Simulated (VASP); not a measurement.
# BaPtO3 (P1) in VASP: further runs

The runs below take BaPtO3 through single point, with PBEsol.

Everything below comes from runs of VASP 6.6.1. Logs are shortened: lines on timing, memory, paths and dates and some standing lists are left out, and cuts for length are marked.

**1. The cell of the first run**

The typed cell holds 5 atoms: a = 4.154 Å, b = 4.157 Å, c = 4.073 Å, α = 91.54°, β = 89.84°, γ = 88.21°.

**2. Single point, PBEsol**

Contents of INCAR:

```
PREC = Accurate
ENCUT = 520
EDIFF = 1E-6
ISMEAR = 0
SIGMA = 0.15
LREAL = F
LASPH = T
NELM = 80
ALGO = Normal
ISIF = 2
LWAVE = F
LCHARG = F
GGA = PS
NBANDS = 27
```

Contents of KPOINTS:

```
Automatic mesh
0
Gamma
  4 4 4
```

Contents of POSCAR:

```
BaPtO3
1.0
    4.1538600000      0.0648000000      0.0063100000
    0.0648000000      4.1556500000     -0.0551900000
    0.0063100000     -0.0551900000      4.0721700000
Ba Pt O
1 1 3
Direct
    0.0053600000      0.0159100000      0.0123800000
    0.5127600000      0.4963800000      0.5014100000
    0.4944400000      0.4849800000      0.0550700000
    0.5707400000      0.9975600000      0.5097900000
    0.0190859849      0.5044147906      0.4994315181
```

Potentials or basis: VASP PAW PBE potentials, release 64 (Ba_sv, Pt, O).

On the command line:

```bash
$ cat potpaw_PBE.64/Ba_sv/POTCAR potpaw_PBE.64/Pt/POTCAR potpaw_PBE.64/O/POTCAR > POTCAR
$ mpirun -np 1 vasp_std > vasp.out
```

OUTCAR:

```text
PREC = Accurate
   ENCUT = 520
   EDIFF = 1E-6
   ISMEAR = 0
   LREAL = F
   LASPH = T
   NELM = 80
   ISIF = 2
   GGA = PS

 ion  position               nearest neighbor table
   1  0.005  0.016  0.012-   4 2.71   4 2.73   5 2.80   3 2.84   3 2.86   5 2.94   5 2.95   5 2.95
                             3 2.96   4 3.11   4 3.11   3 3.12   2 3.41   2 3.53   2 3.54   2 3.59
   2  0.513  0.496  0.501-   3 1.82   5 2.05   4 2.08   4 2.10   5 2.10   3 2.26   1 3.41   1 3.53
                             1 3.54   1 3.59   1 3.61   1 3.64   1 3.64   1 3.65
   3  0.494  0.485  0.055-   2 1.82   2 2.26   1 2.84   1 2.86   1 2.96   1 3.12
   4  0.571  0.998  0.510-   2 2.08   2 2.10   1 2.71   1 2.73   1 3.11   1 3.11
   5  0.019  0.504  0.499-   2 2.05   2 2.10   1 2.80   1 2.94   1 2.95   1 2.95

  LATTYP: Found a triclinic cell.
 ALAT       =     7.1684464700
 B/A-ratio  =     0.5795356382
 C/A-ratio  =     0.5681215424
 COS(alpha) =     0.0028565691
 COS(beta)  =     0.5542366119
 COS(gamma) =     0.5992277284

  Lattice vectors:

 A1 = (  -4.2249700000,  -4.1652600000,  -4.0232900000)
 A2 = (  -4.1538600000,  -0.0648000000,  -0.0063100000)
 A3 = (  -0.0063100000,   0.0551900000,  -4.0721700000)

Analysis of symmetry for initial positions (statically):
=====================================================================
 Subroutine PRICEL returns:
 Original cell was already a primitive cell.

 Routine SETGRP: Setting up the symmetry group for a
 triclinic supercell.

 Subroutine GETGRP returns: Found  1 space group operations
 (whereof  1 operations were pure point group operations)
 out of a pool of  2 trial point group operations.

The static configuration has the point symmetry C_1 .

Analysis of symmetry for dynamics (positions and initial velocities):
=====================================================================
 Subroutine PRICEL returns:
 Original cell was already a primitive cell.

 Routine SETGRP: Setting up the symmetry group for a
 triclinic supercell.

 Subroutine GETGRP returns: Found  1 space group operations
 (whereof  1 operations were pure point group operations)
 out of a pool of  2 trial point group operations.

The dynamic configuration has the point symmetry C_1 .

 Subroutine INISYM returns: Found  1 space group operations
 (whereof  1 operations are pure point group operations),
 and found     1 'primitive' translations

----------------------------------------------------------------------------------------

                                     Primitive cell

  volume of cell :      70.2638

  direct lattice vectors                    reciprocal lattice vectors
     4.153860000  0.064800000  0.006310000     0.240799246 -0.003760470 -0.000424094
     0.064800000  4.155650000 -0.055190000    -0.003760470  0.240738289  0.003268546
     0.006310000 -0.055190000  4.072170000    -0.000424094  0.003268546  0.245614271

  length of vectors
     4.154370200  4.156521611  4.072548865     0.240828980  0.240789842  0.245636385

  position of ions in fractional coordinates (direct lattice)
     0.005360000  0.015910000  0.012380000
     0.512760000  0.496380000  0.501410000
     0.494440000  0.484980000  0.055070000
     0.570740000  0.997560000  0.509790000
     0.019085985  0.504414791  0.499431518

  ion indices of the primitive-cell ions
   primitive index   ion index
                 1           1
                 2           2
                 3           3
                 4           4
                 5           5

----------------------------------------------------------------------------------------

 KPOINTS: Automatic mesh

Automatic generation of k-mesh.
 Grid dimensions read from file:
 generate k-points for:    4    4    4

 Generating k-lattice:

  Cartesian coordinates                     Fractional coordinates (reciprocal lattice)
     0.060199811 -0.000940117 -0.000106024     0.250000000 -0.000000000 -0.000000000
    -0.000940117  0.060184572  0.000817136     0.000000000  0.250000000  0.000000000
    -0.000106024  0.000817136  0.061403568     0.000000000  0.000000000  0.250000000

  Length of vectors
     0.060207245  0.060197461  0.061409096

  Shift w.r.t. Gamma in fractional coordinates (k-lattice)
     0.000000000  0.000000000  0.000000000

 Subroutine IBZKPT returns following result:
 ===========================================

 Found     36 irreducible k-points:

 Following reciprocal coordinates:
            Coordinates               Weight
  0.000000  0.000000  0.000000      1.000000
  0.250000  0.000000  0.000000      2.000000
  0.500000  0.000000  0.000000      1.000000
 -0.000000  0.250000  0.000000      2.000000
  0.250000  0.250000 -0.000000      2.000000
  0.500000  0.250000 -0.000000      2.000000
[... 16 lines left out ...]
  0.000000 -0.250000  0.250000      2.000000
  0.250000 -0.250000  0.250000      2.000000
 [... further k-points ...]
[... 71 lines left out ...]
 fundamental gap:      0.0184990685
 Fermi energy:         4.2940571592

 k-point     1 :       0.0000    0.0000    0.0000
  band No.  band energies     occupation
      1     -21.4785      2.00000
      2     -14.3344      2.00000
      3     -13.3472      2.00000
      4     -12.9556      2.00000
      5      -6.7130      2.00000
      6      -6.6221      2.00000
[... 19 lines left out ...]
     26      11.5459      0.00000
     27      11.6835      0.00000

 k-point     2 :       0.2500    0.0000    0.0000
  band No.  band energies     occupation
      1     -21.4402      2.00000
      2     -14.3826      2.00000
      3     -13.2639      2.00000
      4     -12.8835      2.00000
      5      -6.6453      2.00000
      6      -6.5491      2.00000
[... 19 lines left out ...]
     26      11.8598      0.00000
     27      12.1279      0.00000

 k-point     3 :       0.5000    0.0000    0.0000
  band No.  band energies     occupation
      1     -21.4011      2.00000
      2     -14.4491      2.00000
      3     -13.2337      2.00000
      4     -12.7114      2.00000
      5      -6.5866      2.00000
      6      -6.4687      2.00000
[... 19 lines left out ...]
     26      12.1441      0.00000
     27      12.6949      0.00000

 k-point     4 :      -0.0000    0.2500    0.0000
  band No.  band energies     occupation
      1     -21.4405      2.00000
      2     -14.3876      2.00000
      3     -13.2664      2.00000
      4     -12.9016      2.00000
      5      -6.6145      2.00000
      6      -6.5681      2.00000
[... 19 lines left out ...]
     26      11.8639      0.00000
     27      12.0701      0.00000

 k-point     5 :       0.2500    0.2500   -0.0000
  band No.  band energies     occupation
      1     -21.4090      2.00000
      2     -14.3495      2.00000
      3     -13.1452      2.00000
      4     -12.9068      2.00000
      5      -6.7162      2.00000
      6      -6.5036      2.00000
[... 19 lines left out ...]
     26      12.1032      0.00000
     27      12.2257      0.00000

 k-point     6 :       0.5000    0.2500   -0.0000
  band No.  band energies     occupation
      1     -21.3745      2.00000
      2     -14.3491      2.00000
      3     -13.1028      2.00000
      4     -12.7925      2.00000
      5      -6.6447      2.00000
      6      -6.5400      2.00000
[... 444 lines left out ...]
      1     -21.3194      2.00000
      2     -13.9819      2.00000
      3     -12.9051      2.00000
      4     -12.8093      2.00000
      5      -7.0395      2.00000
      6      -6.9550      2.00000
[... 19 lines left out ...]
     26      13.2858      0.00000
     27      14.3430      0.00000

 k-point    22 :      -0.2500    0.5000    0.2500
  band No.  band energies     occupation
      1     -21.3441      2.00000
      2     -14.0657      2.00000
      3     -13.0599      2.00000
      4     -12.8573      2.00000
      5      -6.9098      2.00000
      6      -6.7936      2.00000
[... 19 lines left out ...]
     26      12.6386      0.00000
     27      13.6410      0.00000

 k-point    23 :       0.0000   -0.2500    0.2500
  band No.  band energies     occupation
      1     -21.4025      2.00000
      2     -14.1174      2.00000
      3     -13.3503      2.00000
      4     -12.9146      2.00000
      5      -6.7347      2.00000
      6      -6.5533      2.00000
[... 19 lines left out ...]
     26      12.0709      0.00000
     27      12.3241      0.00000

 k-point    24 :       0.2500   -0.2500    0.2500
  band No.  band energies     occupation
      1     -21.3727      2.00000
      2     -14.0947      2.00000
      3     -13.1917      2.00000
      4     -12.8932      2.00000
      5      -6.8594      2.00000
      6      -6.7402      2.00000
[... 19 lines left out ...]
     26      12.1588      0.00000
     27      12.8463      0.00000

 [... further k-points ...]

------------------------ aborting loop because EDIFF is reached ----------------------------------------

  FORCE on cell =-STRESS in cart. coord.  units (eV):
  Direction    XX          YY          ZZ          XY          YZ          ZX
  --------------------------------------------------------------------------------------
  -------------------------------------------------------------------------------------
  Total       -0.5502613     -2.1414857      2.4215774     -0.8073693      0.7543884     -0.0205895
  in kB      -12.5472339    -48.8308395     55.2175798    -18.4098914     17.2018059     -0.4694883
  external PRESSURE =      -2.0534979 kB  Pullay stress =       0.0000000 kB

 VOLUME and BASIS-vectors are now :
 -----------------------------------------------------------------------------
  energy-cutoff  :      520.00
  volume of cell :       70.26
      direct lattice vectors                 reciprocal lattice vectors
     4.153860000  0.064800000  0.006310000     0.240799246 -0.003760470 -0.000424094
     0.064800000  4.155650000 -0.055190000    -0.003760470  0.240738289  0.003268546
     0.006310000 -0.055190000  4.072170000    -0.000424094  0.003268546  0.245614271

 POSITION                                       TOTAL-FORCE (eV/Angst)
 -----------------------------------------------------------------------------------
      0.02337      0.06578      0.04957         0.287117     -0.291288     -0.110911
      2.16526      2.06834      2.01767         0.575572      0.364530      3.919872
      2.08561      2.04441      0.20061        -0.066943     -0.003228     -4.297963
      2.43863      4.15436      2.02450        -0.436320     -0.017100      0.160461
      0.11512      2.06984      2.00605        -0.359427     -0.052914      0.328542
 -----------------------------------------------------------------------------------
    total drift:                               -0.000753     -0.000090      0.000514

  FREE ENERGIE OF THE ION-ELECTRON SYSTEM (eV)
  ---------------------------------------------------
  free  energy   TOTEN  =       -31.1976787978 eV

  energy  without entropy=      -31.1338563184  energy(sigma->0) =      -31.16576756
```

Wall time 47 s (1 thread of Intel Xeon Platinum 8259CL at 2.50GHz (Skylake/Cascade Lake), shared host); peak memory 0.22 GiB.

Results:

| Property | Result |
| --- | --- |
| Free energy | -31.1977 eV |
| Pressure | -0.2 GPa |
| Largest force | 4.298 eV/Å |
| Band gap on the k mesh | zero (bands 19 and 20 overlap by 1.11 eV) |

Forces in eV/Å, atoms in the order of the input:
```
Ba   0.287 -0.291 -0.111
Pt   0.576  0.365  3.920
O   -0.067 -0.003 -4.298
O   -0.436 -0.017  0.160
O   -0.359 -0.053  0.329
```

Caveat: the k points lie up to 0.39 Å⁻¹ apart, too coarse for converged energies and pressures of a metal; the PAW data sets were made with another functional, which shifts forces and pressure a little; spin-orbit coupling is left out, which moves the levels of the heavy elements.

**3. Single point, PBEsol**

Contents of INCAR:

```
ALGO     = Normal         # electronic algorithm
EDIFF    = 1E-6           # SCF threshold, eV
ENCUT    = 520            # plane-wave cutoff, eV
GGA      = PS             # functional
ISIF     = 2              # what is computed and relaxed
ISMEAR   = 0              # smearing method
LASPH    = True           # aspherical terms in the spheres
LCHARG   = False          # write CHGCAR
LREAL    = False          # projectors in reciprocal space
LWAVE    = False          # write WAVECAR
NBANDS   = 27             # bands
NELM     = 60             # most SCF steps
PREC     = Accurate       # precision mode
SIGMA    = 0.15           # smearing width, eV
```

Contents of KPOINTS:

```
k-points
0
Gamma
  4 4 4
```

Changes to POSCAR since step 2:

```diff
@@ -12,2 +12,2 @@
     0.5707400000      0.9975600000      0.5097900000
-    0.0190859849      0.5044147906      0.4994315181
+    0.0094540151      0.5045652094      0.4994484819
```

Potentials or basis: VASP PAW PBE potentials, release 64 (Ba_sv, Pt, O).

On the command line:

```bash
$ cat potpaw_PBE.64/Ba_sv/POTCAR potpaw_PBE.64/Pt/POTCAR potpaw_PBE.64/O/POTCAR > POTCAR
$ mpirun -np 1 vasp_std > vasp.out
```

Run time: 46 s. Hardware: 1 thread of Intel Xeon Platinum 8259CL at 2.50GHz (Skylake/Cascade Lake), shared host; peak memory 0.22 GiB.

The run converged. Its results:

```yaml
Free_energy: -31.1999 eV
Pressure: -0.2 GPa
Largest_force: 4.279 eV/Å
Band_gap_on_the_k_mesh: zero (bands 19 and 20 overlap by 1.20 eV)
```

Forces in eV/Å, atoms in the order of the input:
```
Ba   0.276 -0.291 -0.111
Pt   0.077  0.357  3.912
O   -0.132 -0.003 -4.277
O   -0.473 -0.002  0.160
O    0.251 -0.061  0.317
```

Stress tensor (GPa, compression positive):
```
-1.33 -1.82  0.13
-1.82 -4.72  1.72
 0.13  1.72  5.34
```

Levels at points of the mesh, in eV from the Fermi level:
```
           k point  band 17  band 18  band 19  band 20  band 21  band 22
(0.00, 0.00, 0.00)    -1.83    -1.33    -1.12    -0.78    -0.31     3.77
(0.50, 0.00, 0.00)    -1.60    -0.56    -0.11     0.02     1.52     5.72
(0.00, 0.50, 0.00)    -1.70    -0.75    -0.34    -0.19     1.32     5.77
(0.50, 0.50, 0.00)    -0.34    -0.25    -0.24     0.24     4.17     6.18
(0.00, 0.00, 0.50)    -1.66    -0.87    -0.04    -0.02     1.35     5.89
(0.50, 0.00, 0.50)    -0.26    -0.11    -0.05     0.13     4.73     6.17
(0.00, 0.50, 0.50)    -0.47    -0.23    -0.15    -0.06     4.37     6.29
(0.50, 0.50, 0.50)     0.26     0.41     0.43     3.86     4.55     5.13
```

Caveat: the k points lie up to 0.39 Å⁻¹ apart, too coarse for converged energies and pressures of a metal; the PAW data sets were made with another functional, which shifts forces and pressure a little; spin-orbit coupling is left out, which moves the levels of the heavy elements.

**4. Single point, PBEsol**

This run uses another cell than the first one, of 13.98 Å³/atom.

Contents of INCAR:

```
SYSTEM = BaPtO3
  PREC = Accurate
  ENCUT = 520
  EDIFF = 1E-6
  ISMEAR = 0
  SIGMA = 0.15
  LREAL = .FALSE.
  LASPH = .TRUE.
  NELM = 80
  ALGO = Normal
  ISIF = 2
  LWAVE = .FALSE.
  LCHARG = .FALSE.
  GGA = PS
  NBANDS = 27
```

Contents of KPOINTS:

```
regular mesh
0
G
  4 4 4
  0 0 0
```

Contents of POSCAR:

```
BaPtO3
1.0
    4.1469253293      0.0646918195      0.0062994658
    0.0646918195      4.1487123410     -0.0550978629
    0.0062994658     -0.0550978629      4.0653717069
Ba Pt O
1 1 3
Direct
    0.0053600000      0.0159100000      0.0123800000
    0.5127600000      0.4963800000      0.5014100000
    0.4944400000      0.4849800000      0.0550700000
    0.5707400000      0.9975600000      0.5097900000
    0.0142700000      0.5044900000      0.4994400000
```

On the command line:

```bash
$ cat potpaw_PBE.64/Ba_sv/POTCAR potpaw_PBE.64/Pt/POTCAR potpaw_PBE.64/O/POTCAR > POTCAR
$ mpirun -np 1 vasp_std > vasp.out
```

It took 44 s on 1 thread of Intel Xeon Platinum 8259CL at 2.50GHz (Skylake/Cascade Lake), shared host; peak memory 0.22 GiB.

The run converged. Its results:

```yaml
Free_energy: -31.2011 eV
Pressure: 0.5 GPa
Largest_force: 4.401 eV/Å
Band_gap_on_the_k_mesh: zero (bands 19 and 20 overlap by 1.17 eV)
```

Forces on the atoms (eV/Å):
```
Ba   0.293 -0.300 -0.116
Pt   0.321  0.368  4.033
O   -0.102  0.000 -4.400
O   -0.455 -0.013  0.160
O   -0.057 -0.055  0.323
```

Stress tensor (GPa, compression positive):
```
-0.62 -1.85  0.05
-1.85 -4.26  1.75
 0.05  1.75  6.33
```

Levels at points of the mesh, in eV from the Fermi level:
| k point | band 16 | band 17 | band 18 | band 19 | band 20 | band 21 | band 22 | band 23 |
| --- | --- | --- | --- | --- | --- | --- | --- | --- |
| (0.00, 0.00, 0.00) | -1.99 | -1.85 | -1.39 | -1.10 | -0.74 | -0.31 | 3.80 | 4.08 |
| (0.50, 0.00, 0.00) | -2.50 | -1.62 | -0.56 | -0.11 | 0.02 | 1.54 | 5.72 | 6.19 |
| (0.00, 0.50, 0.00) | -2.53 | -1.74 | -0.76 | -0.34 | -0.19 | 1.32 | 5.77 | 6.13 |
| (0.50, 0.50, 0.00) | -1.06 | -0.35 | -0.26 | -0.25 | 0.25 | 4.18 | 6.20 | 6.85 |
| (0.00, 0.00, 0.50) | -2.33 | -1.64 | -0.82 | -0.04 | -0.02 | 1.36 | 5.90 | 6.13 |
| (0.50, 0.00, 0.50) | -1.30 | -0.26 | -0.11 | -0.05 | 0.13 | 4.77 | 6.19 | 6.71 |
| (0.00, 0.50, 0.50) | -1.33 | -0.47 | -0.21 | -0.17 | -0.06 | 4.40 | 6.30 | 6.70 |
| (0.50, 0.50, 0.50) | -0.99 | 0.26 | 0.42 | 0.43 | 3.86 | 4.58 | 5.16 | 5.33 |

Caveat: the k points lie up to 0.39 Å⁻¹ apart, too coarse for converged energies and pressures of a metal; the PAW data sets were made with another functional, which shifts forces and pressure a little; spin-orbit coupling is left out, which moves the levels of the heavy elements.

**5. The runs side by side**

```csv
cell,gap on the mesh (eV),pressure (GPa),largest force (eV/Å)
"a = 4.154, b = 4.157, c = 4.073 Å, angles 91.5, 89.8, 88.2°, 5 atoms, atomic positions A",none,-0.2,4.30
"a = 4.154, b = 4.157, c = 4.073 Å, angles 91.5, 89.8, 88.2°, 5 atoms, atomic positions B",none,-0.2,4.28
"a = 4.147, b = 4.150, c = 4.066 Å, angles 91.5, 89.8, 88.2°, 5 atoms, atomic positions C",none,0.5,4.40
```

Alike in all rows: task single point; level PBEsol; potentials or basis VASP PAW PBE potentials, release 64 (Ba_sv, Pt, O); no spin polarisation; k mesh 4 × 4 × 4; cutoff (eV) 520; smearing gaussian 0.15 eV.

Caveats: all runs use coarse meshes; the PAW data sets were made with another functional, which shifts forces and pressure a little; spin-orbit coupling is left out, which moves the levels of the heavy elements.

Total energies depend on the potentials used, so only differences within one code and one set of settings carry meaning.
